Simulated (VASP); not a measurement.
# CdAg (Amm2) in VASP: single point with r2SCAN

Aim: the single point of CdAg with r2SCAN.

Program: VASP 6.6.1. These are calculated values, not measurements. Logs are shortened: lines on timing, memory, paths and dates and some standing lists are left out, and cuts for length are marked.

## (1) The cell of the first run

Symmetry: Amm2, No. 38, orthorhombic system. The conventional cell has a = 4.760 Å, b = 2.951 Å, c = 5.400 Å, α = 90.00°, β = 90.00°, γ = 90.00°. Cd (site symmetry mm2) has 6 Ag at 2.94 to 2.96 Å and 6 Cd at 2.95 to 3.08 Å within 3.9 Å. Ag (site symmetry mm2) has 6 Cd at 2.94 to 2.96 Å and 6 Ag at 2.95 to 3.08 Å within 3.9 Å.

## (2) Single point, r2SCAN

POSCAR

```
CdAg
1.0
    4.7595410000      0.0000000000      0.0000000000
    0.0000000000      1.4753950000      2.7002190000
    0.0000000000     -1.4753950000      2.7002190000
Cd Ag
1 1
Direct
    0.5000000000      0.6605580000      0.6605580000
    0.0000000000      0.3394420000      0.3394420000
```

INCAR.step1

```
SYSTEM = CdAg
PREC = Accurate ; ENCUT = 550
ISMEAR = 1 ; SIGMA = 0.1
LREAL = .False. ; LASPH = .True.
NELM = 120 ; NBANDS = 18
GGA = PE ; ALGO = Normal
EDIFF = 1E-5 ; LWAVE = .True.
LCHARG = .False. ; GGA_COMPAT = .False.
```

INCAR.step2

```
SYSTEM = CdAg
PREC = Accurate ; ENCUT = 550
EDIFF = 1E-6 ; ISMEAR = 1
SIGMA = 0.1 ; LREAL = .False.
LASPH = .True. ; NELM = 120
ALGO = Normal ; ISIF = 2
LWAVE = .False. ; LCHARG = .False.
METAGGA = R2SCAN ; LMIXTAU = .True.
NBANDS = 18 ; ISTART = 1
GGA_COMPAT = .False.
```

KPOINTS

```
Automatic mesh
0
Gamma
  7 13 13
  0 0 0
```

Potentials or basis: VASP PAW PBE potentials, release 64 (Cd, Ag).

Run with:

```console
$ cat potpaw_PBE.64/Cd/POTCAR potpaw_PBE.64/Ag/POTCAR > POTCAR
$ cp INCAR.step1 INCAR
$ mpirun -np 1 vasp_std > vasp.out
$ cp INCAR.step2 INCAR
$ mpirun -np 1 vasp_std > vasp.out
```

OUTCAR:

```text
SYSTEM = CdAg
   PREC = Accurate
   ENCUT = 550
   EDIFF = 1E-6
   ISMEAR = 1
   LREAL = .False.
   LASPH = .True.
   NELM = 120
   ISIF = 2
   METAGGA = R2SCAN
   ISTART = 1

 ion  position               nearest neighbor table
   1  0.500  0.661  0.661-   2 2.94   2 2.94   2 2.96   2 2.96   2 2.96   2 2.96
   2  0.000  0.339  0.339-   1 2.94   1 2.94   1 2.96   1 2.96   1 2.96   1 2.96

  LATTYP: Found a base centered orthorhombic cell.
 ALAT       =     2.9507900000
 B/A-ratio  =     1.8301668367
 C/A-ratio  =     1.6129717804

  Lattice vectors:

 A1 = (   0.0000000000,   1.4753950000,  -2.7002190000)
 A2 = (   0.0000000000,   1.4753950000,   2.7002190000)
 A3 = (   4.7595410000,   0.0000000000,   0.0000000000)

Analysis of symmetry for initial positions (statically):
=====================================================================
 Subroutine PRICEL returns:
 Original cell was already a primitive cell.

 Routine SETGRP: Setting up the symmetry group for a
 base centered orthorhombic supercell.

 Subroutine GETGRP returns: Found  4 space group operations
 (whereof  4 operations were pure point group operations)
 out of a pool of  8 trial point group operations.

The static configuration has the point symmetry C_2v.

Analysis of symmetry for dynamics (positions and initial velocities):
=====================================================================
 Subroutine PRICEL returns:
 Original cell was already a primitive cell.

 Routine SETGRP: Setting up the symmetry group for a
 base centered orthorhombic supercell.

 Subroutine GETGRP returns: Found  4 space group operations
 (whereof  4 operations were pure point group operations)
 out of a pool of  8 trial point group operations.

The dynamic configuration has the point symmetry C_2v.

 Subroutine INISYM returns: Found  4 space group operations
 (whereof  4 operations are pure point group operations),
 and found     1 'primitive' translations

----------------------------------------------------------------------------------------

                                     Primitive cell

  volume of cell :      37.9230

  direct lattice vectors                    reciprocal lattice vectors
     4.759541000  0.000000000  0.000000000     0.210104294  0.000000000  0.000000000
     0.000000000  1.475395000  2.700219000     0.000000000  0.338892297  0.185170166
     0.000000000 -1.475395000  2.700219000     0.000000000 -0.338892297  0.185170166

  length of vectors
     4.759541000  3.077007159  3.077007159     0.210104294  0.386181277  0.386181277

  position of ions in fractional coordinates (direct lattice)
     0.500000000  0.660558000  0.660558000
     0.000000000  0.339442000  0.339442000

  ion indices of the primitive-cell ions
   primitive index   ion index
                 1           1
                 2           2

----------------------------------------------------------------------------------------

 KPOINTS: Automatic mesh

Automatic generation of k-mesh.
 Grid dimensions read from file:
 generate k-points for:    7   13   13

 Generating k-lattice:

  Cartesian coordinates                     Fractional coordinates (reciprocal lattice)
     0.030014899  0.000000000  0.000000000     0.142857143  0.000000000  0.000000000
     0.000000000  0.026068638  0.014243859     0.000000000  0.076923077  0.000000000
     0.000000000 -0.026068638  0.014243859     0.000000000  0.000000000  0.076923077

  Length of vectors
     0.030014899  0.029706252  0.029706252

  Shift w.r.t. Gamma in fractional coordinates (k-lattice)
     0.000000000  0.000000000  0.000000000

 Subroutine IBZKPT returns following result:
 ===========================================

 Found    196 irreducible k-points:

 Following reciprocal coordinates:
            Coordinates               Weight
  0.000000  0.000000  0.000000      1.000000
  0.142857  0.000000  0.000000      2.000000
  0.285714  0.000000  0.000000      2.000000
  0.428571  0.000000  0.000000      2.000000
  0.000000  0.076923 -0.000000      4.000000
  0.142857  0.076923 -0.000000      8.000000
[... 16 lines left out ...]
  0.285714  0.384615 -0.000000      8.000000
  0.428571  0.384615 -0.000000      8.000000
 [... further k-points ...]
   k-points           NKPTS =    196   k-points in BZ     NKDIM =    196   number of bands    NBANDS=     18
   number of dos      NEDOS =    301   number of ions     NIONS =      2
   total plane-waves  NPLWV =  20736
   dimension x,y,z NGX =    36 NGY =   24 NGZ =   24
   dimension x,y,z NGXF=    72 NGYF=   48 NGZF=   48
   ions per type =               1   1
   NGX,Y,Z   is equivalent  to a cutoff of  12.57, 12.97, 12.97 a.u.
   NGXF,Y,Z  is equivalent  to a cutoff of  25.15, 25.93, 25.93 a.u.
 SYSTEM =  CdAg
   PREC   = accura    normal or accurate (medium, high low for compatibility)
   ISTART =      1    job   : 0-new  1-cont  2-samecut
   ICHARG =      0    charge: 1-file 2-atom 10-const
   ISPIN  =      1    spin polarized calculation?
   LNONCOLLINEAR =      F non collinear calculations
   LSORBIT =      F    spin-orbit coupling
   LASPH  =      T    aspherical Exc in radial PAW
   ENCUT  =  550.0 eV  40.42 Ry    6.36 a.u.   9.10  5.88  5.88*2*pi/ulx,y,z
   NELM   =    120;   NELMIN=  2; NELMDL=  0     # of ELM steps
   EDIFF  = 0.1E-05   stopping-criterion for ELM
   LREAL  =      F    real-space projection
   EDIFFG = 0.1E-04   stopping-criterion for IOM
   NSW    =      0    number of steps for IOM
   IBRION =     -1    ionic relax: 0-MD 1-quasi-New 2-CG
   NFREE  =      0    steps in history (QN), initial steepest desc. (CG)
   ISIF   =      2    stress and relaxation
   ISYM   =      2    0-nonsym 1-usesym 2-fastsym
   POTIM  = 0.5000    time-step for ionic-motion
   TEBEG  =    0.0;   TEEND  =   0.0 temperature during run
   PSTRESS=    0.0 pullay stress
   NELECT =      23.0000    total number of electrons
   NUPDOWN=      -1.0000    fix difference up-down
   EMIN   =  10.00;   EMAX   =-10.00  energy-range for DOS
   EFERMI =   0.00;   METHOD = LEGACY
   ISMEAR =     1;   SIGMA  =   0.10  broadening in eV -4-tet -1-fermi 0-gaus
   EFERMI_NEDOS =   21; number of points for ismear=-14 and -15
   IALGO  =     38    algorithm
   IMIX   =      4    mixing-type and parameters
     AMIX     =   0.40;   BMIX     =  1.00
     AMIX_MAG =   1.60;   BMIX_MAG =  1.00
  volume/ion in A,a.u.               =      18.96       127.96
  Fermi-wavevector in a.u.,A,eV,Ry     =   1.385745  2.618678 26.127121  1.920289
  Thomas-Fermi vector in A             =   2.510126
   LORBIT       =      0    0 simple, 1 ext, 2 COOP (PROOUT), +10 PAW based schemes
   METAGGA = R2SCAN    functional components
   LHFCALC =     F    Hartree Fock is set to
   AEXX    =    0.0000 exact exchange contribution
   IVDW    =     0    specifies the selected vdW correction
   LEPSILON=     F    determine dielectric tensor
   LRPA    =     F    only Hartree local field effects (RPA)
 non-spin polarized calculation
 Methfessel and Paxton  Order N= 1 SIGMA  =   0.10
  energy-cutoff  :      550.00
  volume of cell :       37.92
 maximum number of plane-waves:      1130
   NGX = 19   NGY = 11   NGZ = 11

 number of electron      23.0000006 magnetization

 Free energy of the ion-electron system (eV)
  ---------------------------------------------------
  ext. energy  EPLUGINS =         0.00000000
  ---------------------------------------------------
  free energy    TOTEN  =       -41.52960906 eV

  energy without entropy =      -41.52921084  energy(sigma->0) =      -41.52947632

 E-fermi :   5.5469     XC(G=0): -12.4777

 val. band max:        5.5462227232   @ k =   0.2857  -0.3846   0.2308
 cond. band min:       5.5521213584   @ k =   0.1429  -0.1538   0.1538
 fundamental gap:      0.0058986352
 Fermi energy:         5.5468989922

 k-point     1 :       0.0000    0.0000    0.0000
  band No.  band energies     occupation
      1      -4.5635      2.00000
      2      -4.1997      2.00000
      3      -3.9234      2.00000
      4      -3.5493      2.00000
      5      -3.4689      2.00000
      6      -3.3774      2.00000
[... 10 lines left out ...]
     17      21.9669      0.00000
     18      22.8968      0.00000

 k-point     2 :       0.1429    0.0000    0.0000
  band No.  band energies     occupation
      1      -4.5552      2.00000
      2      -4.2021      2.00000
      3      -3.9270      2.00000
      4      -3.5479      2.00000
      5      -3.4702      2.00000
      6      -3.2051      2.00000
[... 10 lines left out ...]
     17      21.6889      0.00000
     18      22.5699      0.00000

 k-point     3 :       0.2857    0.0000    0.0000
  band No.  band energies     occupation
      1      -4.5365      2.00000
      2      -4.2070      2.00000
      3      -3.9348      2.00000
      4      -3.5453      2.00000
      5      -3.4734      2.00000
      6      -2.7025      2.00000
[... 10 lines left out ...]
     17      21.4992      0.00000
     18      21.8591      0.00000

 k-point     4 :       0.4286    0.0000    0.0000
  band No.  band energies     occupation
      1      -4.5216      2.00000
      2      -4.2103      2.00000
      3      -3.9407      2.00000
      4      -3.5438      2.00000
      5      -3.4763      2.00000
      6      -1.9603      2.00000
[... 10 lines left out ...]
     17      21.4509      0.00000
     18      22.0462      0.00000

 k-point     5 :       0.0000    0.0769   -0.0000
  band No.  band energies     occupation
      1      -4.4998      2.00000
      2      -4.1681      2.00000
      3      -3.9361      2.00000
      4      -3.5723      2.00000
      5      -3.5130      2.00000
      6      -3.2410      2.00000
[... 10 lines left out ...]
     17      22.4536      0.00000
     18      23.2952      0.00000

 k-point     6 :       0.1429    0.0769   -0.0000
  band No.  band energies     occupation
      1      -4.4908      2.00000
      2      -4.1705      2.00000
      3      -3.9387      2.00000
      4      -3.5772      2.00000
      5      -3.5191      2.00000
      6      -3.0616      2.00000
[... 10 lines left out ...]
     17      21.9513      0.00000
     18      22.5607      0.00000

 k-point     7 :       0.2857    0.0769   -0.0000
  band No.  band energies     occupation
      1      -4.4704      2.00000
      2      -4.1757      2.00000
      3      -3.9449      2.00000
      4      -3.5821      2.00000
      5      -3.5229      2.00000
      6      -2.5649      2.00000
[... 10 lines left out ...]
     17      20.8491      0.00000
     18      21.2578      0.00000

 k-point     8 :       0.4286    0.0769   -0.0000
  band No.  band energies     occupation
      1      -4.4542      2.00000
      2      -4.1794      2.00000
      3      -3.9498      2.00000
      4      -3.5841      2.00000
      5      -3.5240      2.00000
      6      -1.8654      2.00000
[... 10 lines left out ...]
     17      20.5054      0.00000
     18      21.1206      0.00000
[... 229 lines left out ...]
     17      18.9861      0.00000
     18      20.0603      0.00000

 k-point    20 :       0.4286    0.3077   -0.0000
  band No.  band energies     occupation
      1      -4.4845      2.00000
      2      -4.1858      2.00000
      3      -3.8278      2.00000
      4      -3.6313      2.00000
      5      -3.4684      2.00000
      6      -0.7412      2.00000
[... 10 lines left out ...]
     17      18.5409      0.00000
     18      18.6612      0.00000

 k-point    21 :       0.0000    0.3846   -0.0000
  band No.  band energies     occupation
      1      -4.6423      2.00000
      2      -4.2343      2.00000
      3      -3.7733      2.00000
      4      -3.7258      2.00000
      5      -3.2430      2.00000
      6      -0.5291      2.00000
[... 10 lines left out ...]
     17      15.9304      0.00000
     18      18.9529      0.00000

 k-point    22 :       0.1429    0.3846   -0.0000
  band No.  band energies     occupation
      1      -4.6356      2.00000
      2      -4.2578      2.00000
      3      -3.7586      2.00000
      4      -3.7132      2.00000
      5      -3.2440      2.00000
      6      -0.5217      2.00000
[... 10 lines left out ...]
     17      17.6441      0.00000
     18      18.9085      0.00000

 k-point    23 :       0.2857    0.3846   -0.0000
  band No.  band energies     occupation
      1      -4.6189      2.00000
      2      -4.3026      2.00000
      3      -3.7374      2.00000
      4      -3.6844      2.00000
      5      -3.2466      2.00000
      6      -0.4967      2.00000
[... 10 lines left out ...]
     17      18.6802      0.00000
     18      19.3156      0.00000

 k-point    24 :       0.4286    0.3846   -0.0000
  band No.  band energies     occupation
      1      -4.6029      2.00000
      2      -4.3346      2.00000
      3      -3.7288      2.00000
      4      -3.6607      2.00000
      5      -3.2492      2.00000
      6      -0.4541      2.00000
[... 10 lines left out ...]
     17      17.8601      0.00000
     18      18.6912      0.00000

 [... further k-points ...]

------------------------ aborting loop because EDIFF is reached ----------------------------------------

  FORCE on cell =-STRESS in cart. coord.  units (eV):
  Direction    XX          YY          ZZ          XY          YZ          ZX
  --------------------------------------------------------------------------------------
  -------------------------------------------------------------------------------------
  Total       -0.0695509      0.1172116     -0.1118528      0.0000000      0.0000000      0.0000000
  in kB       -2.9384015      4.9519788     -4.7255787      0.0000000      0.0000000      0.0000000
  external PRESSURE =      -0.9040005 kB  Pullay stress =       0.0000000 kB

 VOLUME and BASIS-vectors are now :
 -----------------------------------------------------------------------------
  energy-cutoff  :      550.00
  volume of cell :       37.92
      direct lattice vectors                 reciprocal lattice vectors
     4.759541000  0.000000000  0.000000000     0.210104294  0.000000000  0.000000000
     0.000000000  1.475395000  2.700219000     0.000000000  0.338892297  0.185170166
     0.000000000 -1.475395000  2.700219000     0.000000000 -0.338892297  0.185170166

 POSITION                                       TOTAL-FORCE (eV/Angst)
 -----------------------------------------------------------------------------------
      2.37977      0.00000      3.56730         0.000000      0.000000      0.014584
      0.00000      0.00000      1.83314         0.000000      0.000000     -0.014584
 -----------------------------------------------------------------------------------
    total drift:                                0.000000      0.000000     -0.000492

  FREE ENERGIE OF THE ION-ELECTRON SYSTEM (eV)
  ---------------------------------------------------
  free  energy   TOTEN  =       -41.5296090639 eV

  energy  without entropy=      -41.5292108413  energy(sigma->0) =      -41.52947632
```

Wall time 4.3 min (1 thread of Intel Xeon 8481C, shared host); peak memory 0.28 GiB.

Results:

```yaml
Free_energy: -41.5296 eV
Pressure: -0.1 GPa
Largest_force: 0.015 eV/Å
Band_gap_on_the_k_mesh: zero (an odd number of electrons rules out a gap without spin polarisation)
```

Forces in eV/Å, atoms in the order of the input:
```
Cd   0.000  0.000  0.015
Ag   0.000  0.000 -0.015
```

Stress tensor (GPa, compression positive):
```
-0.29  0.00  0.00
 0.00  0.50  0.00
 0.00  0.00 -0.47
```

Caveat: the PAW data sets were made with another functional, which shifts forces and pressure a little.
